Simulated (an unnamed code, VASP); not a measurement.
**Cross-check of ZrB between VASP and the unnamed code**

Aim: how closely do two programs agree when they are given the same cell, functional and k mesh? The cell is taken from a series of runs on this material, whose earlier steps may have relaxed, scaled, displaced or heated it; both programs get it as it stands.

Main program and level: unnamed code; plane waves, with VASP 6.6.1 beside it; PBEsol.

### 1. Starting point

The structure is cubic, space group Fm-3m (No. 225). Conventional cell: a = 4.650 Å, b = 4.650 Å, c = 4.650 Å, α = 90.00°, β = 90.00°, γ = 90.00°. Zr has 6 B at 2.33 Å nearest. Nearest to B lie 6 Zr at 2.33 Å. Farther neighbours are not listed.

### 2. The unnamed code: single point, PBEsol, pair 1

The unnamed code runs on its PAW soft_1 files.

A single point takes one fixed geometry, so differences don't come from the geometry; what else differs is listed under the comparison.

File input.yaml:

```yaml
crystal:
  lattice:
    - [0.0, 2.325, 2.325]
    - [2.325, 0.0, 2.325]
    - [2.325, 2.325, 0.0]
  atoms:
    - { symbol: Zr, position: [0.0, 0.0, 0.0] }
    - { symbol: B, position: [0.5, 0.5, 0.5] }
kpoints:
  mp_grid: { grid: [6, 6, 6] }
hamiltonian:
  xc: pbesol
  pseudopotentials: { kind: paw, paw: { folder: soft_1 }, xc_functional: pbe }
scf:
  occupations: { method: gaussian, width: 0.1 }
output:
  forces: true
  stress: true
  eigenvalues: true
```

The run is started by

```bash
> dft run input.yaml --threads 4 --pin off --max-ram 10240MiB --backend cpu --events-out ev --progress --plain --runs-dir out
```

Numbers of over 12 decimals in the logs are rounded to 6 here.

Log:

```text
Engine: dft, aarch64-unknown-linux-gnu
Pseudopotentials: kind: paw
Pseudopotential: Zr, paw, valence charge 12, recommended cutoff 420 eV (normal), soft_1/Zr.paw
Pseudopotential: B, paw, valence charge 3, recommended cutoff 420 eV (normal), soft_1/B.paw
Functional definition: PBEsol
  exchange = pbesol_x
  correlation = pbesol_c
Crystal: 2 atoms, lattice volume = 25.136 Å³
Basis set: ecut = 420 eV, 531 PW (Γ), exchange–correlation on 48×48×48 points (8 copies of the dense FFT grid, shifted against one another)
Bands: 12, of which v1, the nominal top of the filled ones, is band 8 counted from 1 (7 counted from 0)
Symmetry: 48 space group operations
Space group: Fm-3m (ITA 225), of the structure as read, at distance tolerance 2.9e-5 Å
k-points: 16 of 216
Non-local potential: Zr, projectors of the file, l = 0: 3, l = 1: 2, l = 2: 2, l = 3: 1
Non-local potential: B, projectors of the file, l = 0: 2, l = 1: 2, l = 2: 1
PAW form: soft (Blöchl's): semilocal exchange-correlation on the pseudo side does not see the compensation charge
PAW frozen core: Zr, regenerated for the run's functional, and the local potential with it (the file was generated under x = pbe(κ = 0.804, μ = 0.219515), c = pbe(β = 0.066725))
PAW frozen core: B, regenerated for the run's functional, and the local potential with it (the file was generated under x = pbe(κ = 0.804, μ = 0.219515), c = pbe(β = 0.066725))
PAW one-centre angular grid: Zr, 590 points (default); XC on 64 Gauss nodes
PAW one-centre angular grid: B, 110 points (default); XC on 64 Gauss nodes
Initial density: superposition of atomic densities (chi_scale 0.1, normalization cell, long waves kept (reshape's long-wave potential 0.00 eV rms))
Initial wavefunctions: pseudopotential atomic-orbital guess
Functional: x = pbesol(κ = 0.804, μ = 0.123457), c = pbesol(β = 0.046)
SCF iter   1: F=—  HF=-4282.309680 eV  |F-HF|=—  |Δ(HF+E_count)|=         —  Δρ=6.49e-2  dr2=1.62e0  ethr=3.10e-3  ⟨swp⟩=5.0  Hψ=983  notcnv=0
preconditioner: auto → none  [insulator: Δε(μ)=0.205 eV  Ē_g=18.228 eV  σ=0.100 eV  W_gap=0.62  n_scr=8 (ndim 8)  ℏωp=26.7 eV  f_vac=0.000  D(μ)=0.92/eV (n_scr^D=8)  ε∞_Penn≈3.1]
SCF iter   2: F=—  HF=-4281.885442 eV  |F-HF|=—  |Δ(HF+E_count)|=   4.24e-1  Δρ=2.31e-2  dr2=1.50e-1  ethr=3.10e-3  ⟨swp⟩=2.8  Hψ=466  notcnv=0  defer=9
SCF iter   3: F=—  HF=-4281.842118 eV  |F-HF|=—  |Δ(HF+E_count)|=   4.33e-2  Δρ=7.56e-3  dr2=5.23e-3  ethr=1.00e-3  ⟨swp⟩=2.1  Hψ=310  notcnv=0  defer=9
SCF iter   4: F=—  HF=-4281.844740 eV  |F-HF|=—  |Δ(HF+E_count)|=   2.62e-3  Δρ=1.04e-3  dr2=2.83e-4  ethr=3.49e-5  ⟨swp⟩=2.3  Hψ=277  notcnv=0  defer=9
SCF iter   5: F=—  HF=-4281.844677 eV  |F-HF|=—  |Δ(HF+E_count)|=   6.25e-5  Δρ=3.36e-4  dr2=2.84e-5  ethr=1.89e-6  ⟨swp⟩=2.2  Hψ=228  notcnv=0  defer=9
SCF iter   6: F=—  HF=-4281.844671 eV  |F-HF|=—  |Δ(HF+E_count)|=   6.50e-6  Δρ=6.47e-5  dr2=1.41e-6  ethr=1.89e-7  ⟨swp⟩=2.0  Hψ=240  notcnv=0  defer=9
SCF iter   7: F=-4281.844670 eV  HF=-4281.844670 eV  |F-HF|=2.45e-8  |Δ(HF+E_count)|=   4.57e-7  Δρ=1.08e-5  dr2=3.53e-8  ethr=6.67e-10  ⟨swp⟩=7.1  Hψ=923  notcnv=0
SCF 1 converged in 7 iterations: F = -4281.844670 eV  dr2 = 3.53e-8
  greatest PAW one-centre occupation: 0.996 electrons in one spin orbital (limit 2), on the Zr atom at site 0 (counted from 0), in its partial waves of l = 0
SCF converged after 7 iterations
Free energy (F): -4281.844670 eV
Harris-Foulkes:  -4281.844670 eV  (|F-HF|=2.45e-8)
Internal energy: -4281.835675 eV  (E = F + TS)
E sigma→0 (E₀):  -4281.840173 eV
Entropy (-TS):   -0.008995 eV (-4.497 meV/atom)
Fermi energy:    14.243503 eV
--- Per-component energies (eV) ---
  E_band       = -43.407800
  E_kinetic    = 370.869403
  E_local      = -536.699772  (includes V_loc(G=0)·N_el)
  E_nonlocal   = 86.133353
  E_hartree    = 179.669330
  E_xc         = -188.957567
  E_vxc        = -224.437859  (∫ρ·V_xc dr)
  E_paw        = -2985.404311  (= ΣΔE_a)
  E_vpaw       = -98.610867  (= ΣTr[D̂ρ^β])
  E_aug_tail   = -0.000019  (compensation charges beyond the density's cutoff)
  E_ewald      = -1207.626524
  E_core_change = 0.180432  (= ΣΔE_core)
  E_smearing   = -0.008995  (= −TS)
  E_closure    = -0.000000  (closes the sum)
  Σ components = -4281.844670   (vs F -4281.844670, Δ=0.00e0)
--- Forces (eV/Å), atoms counted from 1 ---
  atom   1  Zr    -0.00000000     0.00000000     0.00000000
  atom   2  B      0.00000000    -0.00000000     0.00000000
  max |Σ_I F_I| component: 1.13e-30 eV/Å
--- Stress (GPa, compression-positive) ---
       29.542085       0.000000      -0.000000
        0.000000      29.542085       0.000000
       -0.000000       0.000000      29.542085
  P = ⅓ Tr σ = 29.5421 GPa (295.421 kbar)
--- Band table (eV; the first three rows and the last of 16) ---
  k-point 0: bands = [... 4 lower, 6.1032, 16.2999, 16.2999, 16.2999, 18.1076, 18.1076, 18.2672, 18.2672]
  k-point 1: bands = [... 4 lower, 6.8357, 14.6663, 15.2238, 15.2238, 17.2455, 17.2455, 18.9388, 21.6777]
  k-point 2: bands = [... 4 lower, 8.5706, 12.4886, 13.5746, 13.5746, 18.9004, 18.9004, 19.9090, 25.4964]
  k-point 15: bands = [... 4 lower, 8.6467, 13.2663, 13.7255, 14.1811, 18.3564, 20.6945, 21.3518, 22.2496]
```

Elapsed: 0.29 s, on 4 threads of Arm Neoverse V2, shared host; peak memory 0.26 GiB.

The column dr2 measures how far the density is from self-consistency, as an energy; F and HF (Harris–Foulkes) agree once it is small.

The run ends at a pressure of 29.54 GPa.

### 3. VASP: single point, PBEsol, pair 1

The same cell, functional, mesh and smearing now go to VASP, with its own data sets.

Lines of VASP's logs that name or quote its potential files are left out.

File INCAR:

```
SYSTEM = ZrB
PREC = Accurate
ENCUT = 500
EDIFF = 1E-06
NELM = 120
ISMEAR = 0
SIGMA = 0.1
LREAL = .FALSE.
ALGO = Normal
GGA = PS
NBANDS = 13
LASPH = .TRUE.
LORBIT = 11
LWAVE = .FALSE.
LCHARG = .FALSE.
ISIF = 2
GGA_COMPAT = .FALSE.
```

File POSCAR:

```
ZrB
1.0
    0.0000000000      2.3250000000      2.3250000000
    2.3250000000      0.0000000000      2.3250000000
    2.3250000000      2.3250000000      0.0000000000
Zr B
1 1
Direct
    0.0000000000      0.0000000000      0.0000000000
    0.5000000000      0.5000000000      0.5000000000
```

File KPOINTS:

```
Automatic mesh
0
Gamma
6 6 6
0 0 0
```

The projector-augmented-wave data sets are Zr_sv and B (PBE family, release 64).

The run is started by

```bash
> mpirun -np 1 vasp_std
```

Log:

```text
[banner, memory and clock lines left out]
running    1 mpi-ranks, on    1 nodes
 distrk:  each k-point on    1 cores,    1 groups
 distr:  one band on    1 cores,    1 groups

 POSCAR found type information on POSCAR ZrB
 POSCAR found :  2 types and       2 ions
|                                                                             |
|               ----> ADVICE to this user running VASP <----                  |
|                                                                             |
|     You enforced a specific xc type in the INCAR file but a different       |
|     [... a line on the potential file left out ...]
|     I HOPE YOU KNOW WHAT YOU ARE DOING!                                     |
|                                                                             |

 LDA part: xc-table for (Slater+PW92), standard interpolation
 POSCAR, INCAR and KPOINTS ok, starting setup
 FFT: planning ... GRIDC
 FFT: planning ... GRID_SOFT
 FFT: planning ... GRID
 WAVECAR not read
 entering main loop
       N       E                     dE             d eps       ncg     rms          rms(c)
DAV:   1     0.924382792051E+02    0.92438E+02   -0.77573E+03   416   0.107E+03
DAV:   2    -0.145846792575E+02   -0.10702E+03   -0.10154E+03   511   0.299E+02
DAV:   3    -0.182459135932E+02   -0.36612E+01   -0.36364E+01   639   0.457E+01
DAV:   4    -0.183080125903E+02   -0.62099E-01   -0.62092E-01   462   0.616E+00
DAV:   5    -0.183099577373E+02   -0.19451E-02   -0.19451E-02   622   0.677E-01    0.240E+01
DAV:   6    -0.166521298248E+02    0.16578E+01   -0.31804E+00   464   0.148E+01    0.950E+00
DAV:   7    -0.166266535067E+02    0.25476E-01   -0.26722E-01   597   0.394E+00    0.366E+00
DAV:   8    -0.166280375087E+02   -0.13840E-02   -0.21172E-02   496   0.145E+00    0.131E-01
DAV:   9    -0.166281194060E+02   -0.81897E-04   -0.14146E-03   571   0.226E-01    0.926E-02
DAV:  10    -0.166281652493E+02   -0.45843E-04   -0.13886E-04   461   0.143E-01    0.620E-03
DAV:  11    -0.166281644700E+02    0.77932E-06   -0.29848E-06   520   0.184E-02
   1 F= -.16628164E+02 E0= -.16623679E+02  d E =-.897187E-02
```

From OUTCAR (step 3):

```text
ion  position               nearest neighbor table
   1  0.000  0.000  0.000-   2 2.33   2 2.33   2 2.33   2 2.33   2 2.33   2 2.33
   2  0.500  0.500  0.500-   1 2.33   1 2.33   1 2.33   1 2.33   1 2.33   1 2.33

  LATTYP: Found a face centered cubic cell.
 ALAT       =     4.6500000000

 Subroutine GETGRP returns: Found 48 space group operations
 (whereof 48 operations were pure point group operations)

The static configuration has the point symmetry O_h .

 Found     16 irreducible k-points:

   k-points           NKPTS =     16   k-points in BZ     NKDIM =     16   number of bands    NBANDS=     13

   dimension x,y,z NGX =    24 NGY =   24 NGZ =   24
   dimension x,y,z NGXF=    48 NGYF=   48 NGZF=   48

   ENCUT  =  500.0 eV  36.75 Ry    6.06 a.u.   5.99  5.99  5.99*2*pi/ulx,y,z

   NELECT =      15.0000    total number of electrons

 k-points in reciprocal lattice and weights: Automatic mesh
   0.00000000  0.00000000  0.00000000       0.005
   0.16666667  0.00000000  0.00000000       0.037
   0.33333333  0.00000000  0.00000000       0.037
   0.50000000  0.00000000  0.00000000       0.019
   0.16666667  0.16666667  0.00000000       0.028
   0.33333333  0.16666667  0.00000000       0.111
   0.50000000  0.16666667  0.00000000       0.111
  -0.33333333  0.16666667  0.00000000       0.111
  -0.16666667  0.16666667  0.00000000       0.056
[...]
-0.33333333  0.33333333  0.16666667       0.111
  -0.33333333  0.50000000  0.16666667       0.056

 average (electrostatic) potential at core
       1 -72.1797       2 -22.0204

 E-fermi :   8.7386

 k-point     1 :       0.0000    0.0000    0.0000
  band No.  band energies     occupation
      1     -37.7576      2.00000
      2     -15.5270      2.00000
      3     -15.5270      2.00000
      4     -15.5270      2.00000
      5       0.5991      2.00000
      6      10.7969      0.00000
      7      10.7969      0.00000
      8      10.7969      0.00000
      9      12.6044      0.00000
     10      12.6044      0.00000
    ...

 k-point     2 :       0.1667    0.0000    0.0000
  band No.  band energies     occupation
      1     -37.7275      2.00000
      2     -15.7842      2.00000
      3     -15.5511      2.00000
      4     -15.5511      2.00000
      5       1.3309      2.00000
      6       9.1616      0.00000
      7       9.7192      0.00000
      8       9.7192      0.00000
      9      11.7422      0.00000
     10      11.7422      0.00000
    ...

 k-point     3 :       0.3333    0.0000    0.0000
  band No.  band energies     occupation
    ...
      4     -15.5987      2.00000
      5       3.0649      2.00000
      6       6.9835      2.00000
      7       8.0705      2.00000
      8       8.0705      2.00000
      9      13.3982      0.00000
     10      13.3982      0.00000
     11      14.4061      0.00000
     12      20.0011      0.00000
     13      20.0012      0.00000

  Total        4.6722634      4.6722634      4.6722634     -0.0000000     -0.0000000      0.0000000
  in kB      297.8098344    297.8098344    297.8098344     -0.0000000     -0.0000000      0.0000000
  external PRESSURE =     297.8098344 kB  Pullay stress =       0.0000000 kB

  energy-cutoff  :      500.00
  volume of cell :       25.14
      direct lattice vectors                 reciprocal lattice vectors
     0.000000000  2.325000000  2.325000000    -0.215053763  0.215053763  0.215053763
     2.325000000  0.000000000  2.325000000     0.215053763 -0.215053763  0.215053763
     2.325000000  2.325000000  0.000000000     0.215053763  0.215053763 -0.215053763

 POSITION                                       TOTAL-FORCE (eV/Angst)
 -----------------------------------------------------------------------------------
      0.00000      0.00000      0.00000         0.000000      0.000000      0.000000
      2.32500      2.32500      2.32500        -0.000000     -0.000000      0.000000
 -----------------------------------------------------------------------------------
    total drift:                                0.000000     -0.000000     -0.000000

  FREE ENERGIE OF THE ION-ELECTRON SYSTEM (eV)
  ---------------------------------------------------
  free  energy   TOTEN  =       -16.6281644700 eV

  energy  without entropy=      -16.6191925996  energy(sigma->0) =      -16.62367853

 total charge
# of ion       s       p       d       tot
------------------------------------------
    1        2.214   6.047   1.856  10.116
    2        0.803   1.098   0.000   1.901
--------------------------------------------------
tot          3.016   7.145   1.856  12.017

[... 3 further parts left out ...]
```

This run has no spin polarisation. Its electron count is odd, so without a moment it is a metal by construction.

### 4. Differences

Known differences besides the potentials themselves: the cutoff is 420 eV in the unnamed code and 500 eV in VASP; the unnamed code makes its cores anew for this functional, VASP keeps those of its PBE data sets. Total energies have different zeros and are not compared.

The two programs side by side:

```
      quantity  unnamed  VASP  difference
pressure (GPa)   29.54  29.78       -0.24
```

### 5. VASP: single point, PBEsol, pair 2

With cell and atoms fixed, the geometry can't cause a difference; cores, projectors, grids and the points listed under the comparison can. The cell compared in this pair holds 27.88 Å³, against 25.14 Å³ for the pair before.

INCAR: that of step 3 with these lines changed.

```diff
@@ -5,4 +5,4 @@
 NELM = 120
-ISMEAR = 0
-SIGMA = 0.1
+ISMEAR = 1
+SIGMA = 0.2
 LREAL = .FALSE.
```

File POSCAR:

```
ZrB
1.0
    0.0000000000      2.4067447013      2.4067447013
    2.4067447013      0.0000000000      2.4067447013
    2.4067447013      2.4067447013      0.0000000000
Zr B
1 1
Direct
    0.0000000000      0.0000000000      0.0000000000
    0.5000000000      0.5000000000      0.5000000000
```

File KPOINTS:

```
Automatic mesh
0
Gamma
16 16 16
0 0 0
```

The run is started by

```bash
> mpirun -np 1 vasp_std
```

Log:

```text
[banner, memory and clock lines left out]
running    1 mpi-ranks, on    1 nodes
[...]
[... a notice as in an earlier step ...]

 LDA part: xc-table for (Slater+PW92), standard interpolation
 POSCAR, INCAR and KPOINTS ok, starting setup
[...]
entering main loop
       N       E                     dE             d eps       ncg     rms          rms(c)
DAV:   1     0.915616160538E+02    0.91562E+02   -0.77306E+03  3778   0.107E+03
DAV:   2    -0.147457555972E+02   -0.10631E+03   -0.10123E+03  4495   0.291E+02
DAV:   3    -0.185701819740E+02   -0.38244E+01   -0.37605E+01  5892   0.466E+01
DAV:   4    -0.186519838401E+02   -0.81802E-01   -0.81771E-01  4381   0.625E+00
[...]
DAV:   9    -0.169047466665E+02    0.12947E-04   -0.17782E-03  5396   0.273E-01    0.106E-01
DAV:  10    -0.169048105459E+02   -0.63879E-04   -0.19589E-04  4415   0.166E-01    0.653E-03
DAV:  11    -0.169048104699E+02    0.76068E-07   -0.64945E-06  4856   0.252E-02
   1 F= -.16904810E+02 E0= -.16905106E+02  d E =0.886420E-03
```

OUTCAR, selected parts (step 5):

```text
  Total        0.9815767      0.9815767      0.9815767      0.0000000      0.0000000     -0.0000000
  in kB       56.4046296     56.4046296     56.4046296      0.0000000      0.0000000     -0.0000000
  external PRESSURE =      56.4046296 kB  Pullay stress =       0.0000000 kB

 POSITION                                       TOTAL-FORCE (eV/Angst)
 -----------------------------------------------------------------------------------
      0.00000      0.00000      0.00000         0.000000      0.000000      0.000000
      2.40674      2.40674      2.40674        -0.000000     -0.000000     -0.000000
 -----------------------------------------------------------------------------------
    total drift:                               -0.000000      0.000000      0.000000

  FREE ENERGIE OF THE ION-ELECTRON SYSTEM (eV)
  ---------------------------------------------------
  free  energy   TOTEN  =       -16.9048104699 eV

  energy  without entropy=      -16.9056968898  energy(sigma->0) =      -16.90510594

[... 3 further parts left out ...]
[key lines of the parts left out:]
E-fermi :   7.8712
```

The run ends at a pressure of 5.64 GPa.

(Part 1 of 2 ends here.)

[Lines on the potential files, build, host, timing and source positions are cut from VASP's logs without a mark.]

[Logs are printed without paths, hosts, clocks, repeated set-up lines and the standing remarks that a program may print on its own settings, such as how far it seeks lower states.]

[Hosts, paths, dates, database ids (printed as entryN), source tags and the programs' standing remarks are cut or masked in the printed files.]

[VASP runs that did not converge can be left out without a line of their own.]
